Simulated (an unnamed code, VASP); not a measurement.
## MgO: VASP beside the unnamed code

Wanted: the spread between two codes on one cell, functional and k mesh. The cell is a member of a volume series, scaled by 0.985 from a relaxed one, so a pressure remains.

Method: plane waves, with VASP 6.6.1 beside it; single point at PBE and single point at r2SCAN, in the unnamed code.

### 1. The starting structure

It takes space group Fm-3m (No. 225, cubic). Conventional cell: a = 4.226 Å, b = 4.226 Å, c = 4.226 Å, α = 90.00°, β = 90.00°, γ = 90.00°. Nearest to Mg lie 6 O at 2.11 Å. O has 6 Mg at 2.11 Å nearest. Farther neighbours and most contacts between anions are not listed.

### 2. The unnamed code: single point, PBE

The unnamed code runs on its default PAW (the set named soft_2) files.

A single point gives forces, pressure and levels at one fixed geometry, so differences don't come from the geometry; what else differs is listed under the comparison.

input.yaml reads:

```yaml
crystal:
  lattice:
    - [0.0, 2.11276831, 2.11276831]
    - [2.11276831, 0.0, 2.11276831]
    - [2.11276831, 2.11276831, 0.0]
  atoms:
    - { symbol: Mg, position: [0.0, 0.0, 0.0] }
    - { symbol: O, position: [0.5, 0.5, 0.5] }
hamiltonian:
  xc: pbe
  pseudopotentials: { kind: paw }
kpoints:
  mp_grid: { grid: [8, 8, 8] }
scf:
  occupations: { method: gaussian, width: 0.03 }
  n_extra_bands: 4
output:
  forces: true
  stress: true
  eigenvalues: true
```

Launch:

```console
$ dft run input.yaml --threads 2 --pin off --max-ram 4608MiB --backend cpu --events-out ev --progress --plain --runs-dir out
```

Numbers of over 12 decimals in the logs are rounded to 6 here.

What it wrote:

```text
scf.n_extra_bands = 4 over 8 filled bands (N_el = 16.0): the run solves 12 bands
Engine: dft, aarch64-unknown-linux-gnu
Pseudopotentials: kind: paw
Pseudopotential: Mg, paw, valence charge 10, recommended cutoff 420 eV (normal), Mg.paw
Pseudopotential: O, paw, valence charge 6, recommended cutoff 420 eV (normal), O.paw
Functional definition: PBE
  parameter kappa = 0.804
  parameter beta = 0.066725
  exchange = pbe_x(kappa = kappa, mu = beta*pi^2/3)
  correlation = pbe_c(beta = beta)
Crystal: 2 atoms, lattice volume = 18.862 Å³
Basis set: ecut = 420 eV, 339 PW (Γ), exchange–correlation on 40×40×40 points (8 copies of the dense FFT grid, shifted against one another)
Bands: 12, of which v1, the nominal top of the filled ones, is band 8 counted from 1 (7 counted from 0)
Symmetry: 48 space group operations
Space group: Fm-3m (ITA 225), of the structure as read, at distance tolerance 2.7e-5 Å
k-points: 29 of 512
Non-local potential: Mg, projectors of the file, l = 0: 3, l = 1: 2, l = 2: 1
Non-local potential: O, projectors of the file, l = 0: 2, l = 1: 2, l = 2: 1
PAW form: soft (Blöchl's): semilocal exchange-correlation on the pseudo side does not see the compensation charge
PAW one-centre angular grid: Mg, 110 points (default); XC on 64 Gauss nodes
PAW one-centre angular grid: O, 110 points (default); XC on 64 Gauss nodes
Initial density: superposition of atomic densities (neutral atoms: chi_scale 0, normalization atom), corrected by the library's trained network
Initial wavefunctions: pseudopotential atomic-orbital guess
Functional: x = pbe(κ = 0.804, μ = 0.219515), c = pbe(β = 0.066725)
SCF iter   1: F=—  HF=-2494.134816 eV  |F-HF|=—  |Δ(HF+E_count)|=         —  Δρ=6.24e-4  dr2=2.24e-5  ethr=1.77e-3  ⟨swp⟩=5.9  Hψ=2029  notcnv=0
preconditioner: auto → none  [insulator: Δε(μ)=4.650 eV  Ē_g=18.432 eV  σ=0.030 eV  W_gap=1.00  n_scr=8 (ndim 8)  ℏωp=24.2 eV  f_vac=0.000  D(μ)=0.00/eV (n_scr^D=0)  ε∞_Penn≈2.7]
SCF iter   2: F=—  HF=-2494.135170 eV  |F-HF|=—  |Δ(HF+E_count)|=   3.54e-4  Δρ=4.15e-4  dr2=1.65e-5  ethr=1.40e-7  ⟨swp⟩=2.7  Hψ=927  notcnv=0
SCF iter   3: F=—  HF=-2494.135187 eV  |F-HF|=—  |Δ(HF+E_count)|=   1.66e-5  Δρ=2.44e-4  dr2=4.77e-6  ethr=1.03e-7  ⟨swp⟩=1.0  Hψ=348  notcnv=0
SCF iter   4: F=—  HF=-2494.135206 eV  |F-HF|=—  |Δ(HF+E_count)|=   1.96e-5  Δρ=5.12e-5  dr2=3.00e-7  ethr=2.98e-8  ⟨swp⟩=2.0  Hψ=464  notcnv=0
iter 5 did not close the SCF: its close was put off for the readings that it lacked (scf_convergence_deferred on its scf_iter line)
SCF iter   5: F=-2494.135206 eV  HF=-2494.135206 eV  |F-HF|=2.84e-8  |Δ(HF+E_count)|=   3.33e-8  Δρ=1.56e-5  dr2=3.22e-8  ethr=1.88e-9  ⟨swp⟩=2.0  Hψ=408  notcnv=0
SCF iter   6: F=-2494.135206 eV  HF=-2494.135206 eV  |F-HF|=6.48e-9  |Δ(HF+E_count)|=   8.64e-9  Δρ=7.14e-6  dr2=7.35e-9  ethr=2.01e-10  ⟨swp⟩=2.4  Hψ=1078  notcnv=0
SCF 1 converged in 6 iterations: F = -2494.135206 eV  dr2 = 7.35e-9
  greatest PAW one-centre occupation: 1.000 electrons in one spin orbital (limit 2), on the Mg atom at site 0 (counted from 0), in its partial waves of l = 0
SCF converged after 6 iterations
Free energy (F): -2494.135206 eV
Harris-Foulkes:  -2494.135206 eV  (|F-HF|=6.48e-9)
Internal energy: -2494.135206 eV  (E = F + TS)
E sigma→0 (E₀):  -2494.135206 eV
Fermi energy:    10.341998 eV
--- Per-component energies (eV) ---
  E_band       = -294.535596
  E_kinetic    = 255.576110
  E_local      = -1608.450597  (includes V_loc(G=0)·N_el)
  E_nonlocal   = 142.793021
  E_hartree    = 556.509513
  E_xc         = -105.204957
  E_vxc        = -134.815117  (∫ρ·V_xc dr)
  E_paw        = -450.105726  (= ΣΔE_a)
  E_vpaw       = -62.658755  (= ΣTr[D̂ρ^β])
  E_aug_tail   = 0.002518  (compensation charges beyond the density's cutoff)
  E_ewald      = -1285.255089
  E_smearing   = -0.000000  (= −TS)
  E_closure    = -0.000000  (closes the sum)
  Σ components = -2494.135206   (vs F -2494.135206, Δ=0.00e0)
--- Forces (eV/Å), atoms counted from 1 ---
  atom   1  Mg    -0.00000000     0.00000000     0.00000000
  atom   2  O      0.00000000     0.00000000     0.00000000
  max |Σ_I F_I| component: 1.75e-29 eV/Å
--- Stress (GPa, compression-positive) ---
        3.098995       0.000000       0.000000
       -0.000000       3.098995       0.000000
        0.000000       0.000000       3.098995
  P = ⅓ Tr σ = 3.0990 GPa (30.990 kbar)
--- Band table (eV; the first three rows and the last of 29) ---
  k-point 0: bands = [... 4 lower, -9.1873, 8.0166, 8.0166, 8.0166, 12.6672, 23.7829, 23.7829, 23.7829]
  k-point 1: bands = [... 4 lower, -9.0217, 7.0683, 7.9153, 7.9153, 13.5808, 22.1007, 24.1343, 24.1343]
  k-point 2: bands = [... 4 lower, -8.5931, 5.3828, 7.6830, 7.6830, 15.0331, 20.5429, 24.6133, 24.6133]
  k-point 28: bands = [... 4 lower, -7.6150, 5.1140, 5.1140, 6.2690, 19.6127, 19.6127, 20.0830, 23.4303]
```

Run time: 0.89 s. Hardware: 2 threads of Arm Neoverse V2, shared host; peak memory 0.24 GiB; 1.1 s of CPU time.

The column dr2 measures how far the density is from self-consistency, as an energy; F and HF (Harris–Foulkes) agree once it is small.

The run ends at a pressure of 3.10 GPa.

### 3. VASP: single point, PBE

The same cell, functional, mesh and smearing now go to VASP, with its own data sets and cutoff.

Lines of VASP's logs that name or quote its potential files are left out.

The input asks for a relaxation, which ended at its first step since no free force or stress exceeded the threshold; so it serves as a single point.

INCAR reads:

```
SYSTEM = MgO
PREC = Accurate
ENCUT = 520
EDIFF = 1E-06
NELM = 100
ISMEAR = 0
SIGMA = 0.03
LREAL = .FALSE.
ALGO = Normal
GGA = PE
NBANDS = 10
LORBIT = 11
LWAVE = .FALSE.
LCHARG = .FALSE.
KPAR = 4
IBRION = 2
NSW = 30
ISIF = 4
EDIFFG = -0.01
```

POSCAR reads:

```
MgO
1.0
    0.0000000000      2.1127683088      2.1127683088
    2.1127683088      0.0000000000      2.1127683088
    2.1127683088      2.1127683088      0.0000000000
Mg O
1 1
Direct
    0.0000000000      0.0000000000      0.0000000000
    0.5000000000      0.5000000000      0.5000000000
```

KPOINTS reads:

```
Automatic mesh
0
Gamma
8 8 8
0 0 0
```

PAW data sets: Mg and O (PBE family, release 64).

Launch:

```console
$ mpirun -np 4 vasp_std
```

What it wrote:

```text
[banner, memory and clock lines left out]
running    4 mpi-ranks, on    1 nodes
 distrk:  each k-point on    1 cores,    4 groups
 distr:  one band on    1 cores,    1 groups

 POSCAR found type information on POSCAR MgO
 POSCAR found :  2 types and       2 ions
 LDA part: xc-table for (Slater+PW92), standard interpolation
 POSCAR, INCAR and KPOINTS ok, starting setup
 FFT: planning ... GRIDC
 FFT: planning ... GRID_SOFT
 FFT: planning ... GRID
 WAVECAR not read
 entering main loop
       N       E                     dE             d eps       ncg     rms          rms(c)
DAV:   1     0.116793210540E+02    0.11679E+02   -0.47431E+03   668   0.709E+02
DAV:   2    -0.129911418575E+02   -0.24670E+02   -0.24332E+02   642   0.137E+02
DAV:   3    -0.134670998821E+02   -0.47596E+00   -0.47569E+00   678   0.173E+01
DAV:   4    -0.134681629308E+02   -0.10630E-02   -0.10630E-02   654   0.911E-01
DAV:   5    -0.134681664675E+02   -0.35367E-05   -0.35367E-05   652   0.516E-02    0.721E+00
DAV:   6    -0.119280875346E+02    0.15401E+01   -0.91273E+00   586   0.179E+01    0.225E+00
DAV:   7    -0.119149874124E+02    0.13100E-01   -0.50973E-02   612   0.221E+00    0.133E+00
DAV:   8    -0.119095765997E+02    0.54108E-02   -0.26998E-02   582   0.202E+00    0.210E-01
DAV:   9    -0.119093263126E+02    0.25029E-03   -0.36331E-04   650   0.147E-01    0.126E-01
DAV:  10    -0.119093480330E+02   -0.21720E-04   -0.40485E-04   618   0.164E-01    0.740E-03
DAV:  11    -0.119093496312E+02   -0.15982E-05   -0.22670E-06   638   0.122E-02    0.536E-03
DAV:  12    -0.119093495514E+02    0.79799E-07   -0.70283E-07   330   0.711E-03
   1 F= -.11909350E+02 E0= -.11909350E+02  d E =-.119093E+02
 curvature:   0.00 expect dE= 0.000E+00 dE for cont linesearch  0.000E+00
 trial: gam= 0.00000 g(F)=  0.510E-60 g(S)=  0.125E-33 ort = 0.000E+00 (trialstep = 0.100E+01)
 search vector abs. value=  0.100E-09
 reached required accuracy - stopping structural energy minimisation
```

Hardware: 4 MPI ranks of Intel Xeon 6975P-C (Granite Rapids), shared host.

Parts of OUTCAR (step 3):

```text
ion  position               nearest neighbor table
   1  0.000  0.000  0.000-   2 2.11   2 2.11   2 2.11   2 2.11   2 2.11   2 2.11
   2  0.500  0.500  0.500-   1 2.11   1 2.11   1 2.11   1 2.11   1 2.11   1 2.11

  LATTYP: Found a face centered cubic cell.
 ALAT       =     4.2255366176

 Subroutine GETGRP returns: Found 48 space group operations
 (whereof 48 operations were pure point group operations)

The static configuration has the point symmetry O_h .

 Found     29 irreducible k-points:

   k-points           NKPTS =     29   k-points in BZ     NKDIM =     29   number of bands    NBANDS=     10

   dimension x,y,z NGX =    24 NGY =   24 NGZ =   24
   dimension x,y,z NGXF=    48 NGYF=   48 NGZF=   48

   ENCUT  =  520.0 eV  38.22 Ry    6.18 a.u.   5.56  5.56  5.56*2*pi/ulx,y,z

   NELECT =       8.0000    total number of electrons

 k-points in reciprocal lattice and weights: Automatic mesh
   0.00000000  0.00000000  0.00000000       0.002
   0.12500000  0.00000000  0.00000000       0.016
   0.25000000  0.00000000  0.00000000       0.016
   0.37500000  0.00000000  0.00000000       0.016
   0.50000000  0.00000000  0.00000000       0.008
   0.12500000  0.12500000  0.00000000       0.012
   0.25000000  0.12500000  0.00000000       0.047
   0.37500000  0.12500000  0.00000000       0.047
   0.50000000  0.12500000  0.00000000       0.047
[...]
-0.37500000  0.50000000  0.12500000       0.023
  -0.25000000  0.50000000  0.25000000       0.012

 average (electrostatic) potential at core
       1 -35.1240       2 -69.6333

 E-fermi :   3.2611

 k-point     1 :       0.0000    0.0000    0.0000
  band No.  band energies     occupation
      1     -14.0992      2.00000
      2       3.1154      2.00000
      3       3.1154      2.00000
      4       3.1154      2.00000
      5       7.7492      0.00000
      6      18.8609      0.00000
      7      18.8609      0.00000
      8      18.8609      0.00000
      9      22.7524      0.00000
    ...

 k-point     2 :       0.1250    0.0000    0.0000
  band No.  band energies     occupation
      1     -13.9385      2.00000
      2       2.1646      2.00000
      3       3.0141      2.00000
      4       3.0141      2.00000
      5       8.6648      0.00000
      6      17.1849      0.00000
      7      19.2140      0.00000
      8      19.2140      0.00000
      9      23.5318      0.00000
    ...

 k-point     3 :       0.2500    0.0000    0.0000
  band No.  band energies     occupation
      1     -13.5219      2.00000
      2       0.4747      2.00000
      3       2.7805      2.00000
      4       2.7805      2.00000
      5      10.1159      0.00000
      6      15.6296      0.00000
      7      19.6887      0.00000
      8      19.6887      0.00000
      9      23.1434      0.00000
    ...

  Total        0.2787717      0.2787717      0.2787717      0.0000000      0.0000000      0.0000000
  in kB       23.6795590     23.6795590     23.6795590      0.0000000      0.0000000      0.0000000
  external PRESSURE =      23.6795590 kB  Pullay stress =       0.0000000 kB

  energy-cutoff  :      520.00
  volume of cell :       18.86
      direct lattice vectors                 reciprocal lattice vectors
     0.000000000  2.112768309  2.112768309    -0.236656333  0.236656333  0.236656333
     2.112768309  0.000000000  2.112768309     0.236656333 -0.236656333  0.236656333
     2.112768309  2.112768309  0.000000000     0.236656333  0.236656333 -0.236656333

 POSITION                                       TOTAL-FORCE (eV/Angst)
 -----------------------------------------------------------------------------------
      0.00000      0.00000      0.00000        -0.000000     -0.000000      0.000000
      2.11277      2.11277      2.11277         0.000000      0.000000      0.000000
 -----------------------------------------------------------------------------------
    total drift:                               -0.000000     -0.000000      0.000000

  FREE ENERGIE OF THE ION-ELECTRON SYSTEM (eV)
  ---------------------------------------------------
  free  energy   TOTEN  =       -11.9093495514 eV

  energy  without entropy=      -11.9093495514  energy(sigma->0) =      -11.90934955

 reached required accuracy - stopping structural energy minimisation

 total charge
# of ion       s       p       d       tot
------------------------------------------
    1        0.147   0.176   0.078   0.401
    2        1.542   3.555   0.000   5.097
--------------------------------------------------
tot          1.689   3.731   0.078   5.498

[... 3 further parts left out ...]
```

CONTCAR:

```
MgO
   1.00000000000000
     0.0000000000000000    2.1127683088000002    2.1127683088000002
     2.1127683088000002    0.0000000000000000    2.1127683088000002
     2.1127683088000002    2.1127683088000002    0.0000000000000000
  Mg              O
     1     1
Direct
     0.0000000000000000    0.0000000000000000    0.0000000000000000
     0.5000000000000000    0.5000000000000000    0.5000000000000000
```

### 4. Comparison

Known differences besides the PAW data sets themselves: the data sets hold 16 valence electrons in the unnamed code (default PAW (the set named soft_2) files) and 8 in VASP; the cutoff is 420 eV in the unnamed code and 520 eV in VASP; VASP leaves aspherical gradient terms in its spheres out (LASPH is not set), the unnamed code keeps them. Total energies have different zeros and are not compared.

The two programs side by side:

| quantity | unnamed code | VASP | difference |
| --- | --- | --- | --- |
| pressure (GPa) | 3.10 | 2.37 | +0.73 |
| gap on the k mesh (eV) | 4.651 | 4.634 | +0.017 |

The unnamed code's pressure holds a Pulay correction of 0.61 GPa; VASP's holds none.

### 5. VASP: single point, r2SCAN

With cell and atoms fixed, the geometry can't cause a difference; cores, projectors, grids and the points listed under the comparison can. The cell compared in this pair holds 18.17 Å³, against 18.86 Å³ for the pair before.

The input asks for a relaxation, which ended at its first step since no free force or stress exceeded the threshold; so it serves as a single point.

INCAR, as its differences from that of step 3:

```diff
@@ -9,3 +9,4 @@
 ALGO = Normal
-GGA = PE
+METAGGA = R2SCAN
+LASPH = .TRUE.
 NBANDS = 10
```

POSCAR reads:

```
MgO
1.0
    0.0000000000      2.0867635166      2.0867635166
    2.0867635166      0.0000000000      2.0867635166
    2.0867635166      2.0867635166      0.0000000000
Mg O
1 1
Direct
    0.0000000000      0.0000000000      0.0000000000
    0.5000000000      0.5000000000      0.5000000000
```

KPOINTS is that of step 3.

Launch:

```console
$ mpirun -np 4 vasp_std
```

What it wrote:

```text
[banner, memory and clock lines left out]
running    4 mpi-ranks, on    1 nodes
[...]
|                                                                             |
|               ----> ADVICE to this user running VASP <----                  |
|                                                                             |
|     You enforced a specific xc type in the INCAR file but a different       |
|     [... a line on the potential file left out ...]
|     I HOPE YOU KNOW WHAT YOU ARE DOING!                                     |
|                                                                             |

 LDA part: xc-table for (None), standard interpolation
 POSCAR, INCAR and KPOINTS ok, starting setup
[...]
entering main loop
       N       E                     dE             d eps       ncg     rms          rms(c)
DAV:   1     0.628281275645E+01    0.62828E+01   -0.48454E+03   660   0.731E+02
DAV:   2    -0.193293481613E+02   -0.25612E+02   -0.25107E+02   680   0.141E+02
DAV:   3    -0.198253378059E+02   -0.49599E+00   -0.49573E+00   710   0.177E+01
DAV:   4    -0.198263473410E+02   -0.10095E-02   -0.10095E-02   644   0.900E-01
[...]
DAV:  11    -0.161585842660E+02   -0.16899E-04   -0.80765E-06   618   0.301E-02    0.618E-03
DAV:  12    -0.161585854462E+02   -0.11802E-05   -0.38051E-07   324   0.491E-03    0.311E-03
DAV:  13    -0.161585852835E+02    0.16266E-06   -0.76211E-07   306   0.649E-03
   1 F= -.16158585E+02 E0= -.16158585E+02  d E =-.161586E+02
[...]
reached required accuracy - stopping structural energy minimisation
```

OUTCAR, selected parts (step 5):

```text
  Total        0.3064569      0.3064569      0.3064569      0.0000000      0.0000000      0.0000000
  in kB       27.0165786     27.0165786     27.0165786      0.0000000      0.0000000      0.0000000
  external PRESSURE =      27.0165786 kB  Pullay stress =       0.0000000 kB

 POSITION                                       TOTAL-FORCE (eV/Angst)
 -----------------------------------------------------------------------------------
      0.00000      0.00000      0.00000        -0.000000     -0.000000     -0.000000
      2.08676      2.08676      2.08676         0.000000      0.000000      0.000000
 -----------------------------------------------------------------------------------
    total drift:                               -0.000000     -0.000000      0.000000

  FREE ENERGIE OF THE ION-ELECTRON SYSTEM (eV)
  ---------------------------------------------------
  free  energy   TOTEN  =       -16.1585852835 eV

  energy  without entropy=      -16.1585852835  energy(sigma->0) =      -16.15858528

[... 2 parts as in an earlier step ...]

[... 2 further parts left out ...]
[key lines of the parts left out:]
E-fermi :   3.1532
```

### 6. The unnamed code: single point, r2SCAN

The same cell, functional, mesh and smearing now go to the unnamed code, which takes its cutoff from its data sets.

The cell is a member of a volume series, scaled by 0.985 from a relaxed one, so a pressure remains.

input.yaml, the sections that differ from step 2:

```yaml
crystal:
  lattice:
    - [0.0, 2.08676352, 2.08676352]
    - [2.08676352, 0.0, 2.08676352]
    - [2.08676352, 2.08676352, 0.0]
  atoms:
    - { symbol: Mg, position: [0.0, 0.0, 0.0] }
    - { symbol: O, position: [0.5, 0.5, 0.5] }
hamiltonian:
  xc: r2scan
  pseudopotentials: { kind: paw }
# kpoints, scf, output: as in step 2
```

Launch:

```console
$ dft run input.yaml --threads 2 --pin off --max-ram 4608MiB --backend cpu --events-out ev --progress --plain --runs-dir out
```

What it wrote:

```text
[...]
Crystal: 2 atoms, lattice volume = 18.174 Å³
Basis set: ecut = 500 eV, 459 PW (Γ), exchange–correlation on 96×96×96 points (64 copies of the dense FFT grid, shifted against one another)
Bands: 12, of which v1, the nominal top of the filled ones, is band 8 counted from 1 (7 counted from 0)
Symmetry: 48 space group operations
[...]
k-points: 29 of 512
[...]
--- Band table (eV; the first three rows and the last of 29) ---
  k-point 0: bands = [... 4 lower, -10.2849, 8.0612, 8.0612, 8.0612, 13.9739, 25.0471, 25.0471, 25.0471]
  k-point 1: bands = [... 4 lower, -10.1099, 7.1254, 7.9501, 7.9501, 14.8713, 23.3768, 25.4433, 25.4433]
  k-point 2: bands = [... 4 lower, -9.6578, 5.3765, 7.6938, 7.6938, 16.3365, 21.8874, 26.0599, 26.0599]
  k-point 28: bands = [... 4 lower, -8.6401, 5.0292, 5.0292, 6.2378, 20.9615, 20.9615, 21.8162, 25.1402]
[key lines of the parts left out:]
SCF converged after 6 iterations
Free energy (F): -2498.330178 eV
Fermi energy:    11.017642 eV
P = ⅓ Tr σ = 3.8625 GPa (38.625 kbar)
```

The job ended after 0.86 s (2 threads; peak memory 0.31 GiB).

The run ends at a pressure of 3.86 GPa.

### 7. Differences

What differs besides the data sets and the points named for the pairs above, as far as they apply: VASP keeps PBE cores, the unnamed code makes them for the functional; the cutoff is 500 eV in the unnamed code and 520 eV in VASP. Total energies have different zeros and are not compared.

The two programs side by side:

| quantity | unnamed code | VASP | difference |
| --- | --- | --- | --- |
| pressure (GPa) | 3.86 | 2.70 | +1.16 |
| gap on the k mesh (eV) | 5.913 | 5.888 | +0.025 |

The unnamed code's pressure holds a Pulay correction of 0.08 GPa; VASP's holds none.

### 8. Looking for the cause

The difference is large enough to ask for its cause, so further runs change the set-up of one program at a time, as the table lists.

| run | difference in pressure (GPa) |
| --- | --- |
| as above | 1.2 |
| cores kept as stored, as VASP does | 1.1 |
| unnamed code's larger PAW set (cutoff 900 eV) | 1.1 |
| norm-conserving potentials (cutoff 1290 eV) | 1.2 |

Wall times of the further runs, in the table's order: the unnamed code 0.82 s, the unnamed code 1.6 s and the unnamed code 2.8 s, on 2 threads of Arm Neoverse V2, shared host.

(Continued in part 2 of 2.)

[Lines on the potential files, build, host, timing and source positions are cut from VASP's logs without a mark.]

[Logs are printed without paths, hosts, clocks, repeated set-up lines and the standing remarks that a program may print on its own settings, such as how far it seeks lower states.]

[Hosts, paths, dates, database ids (printed as entryN), source tags and the programs' standing remarks are cut or masked in the printed files.]
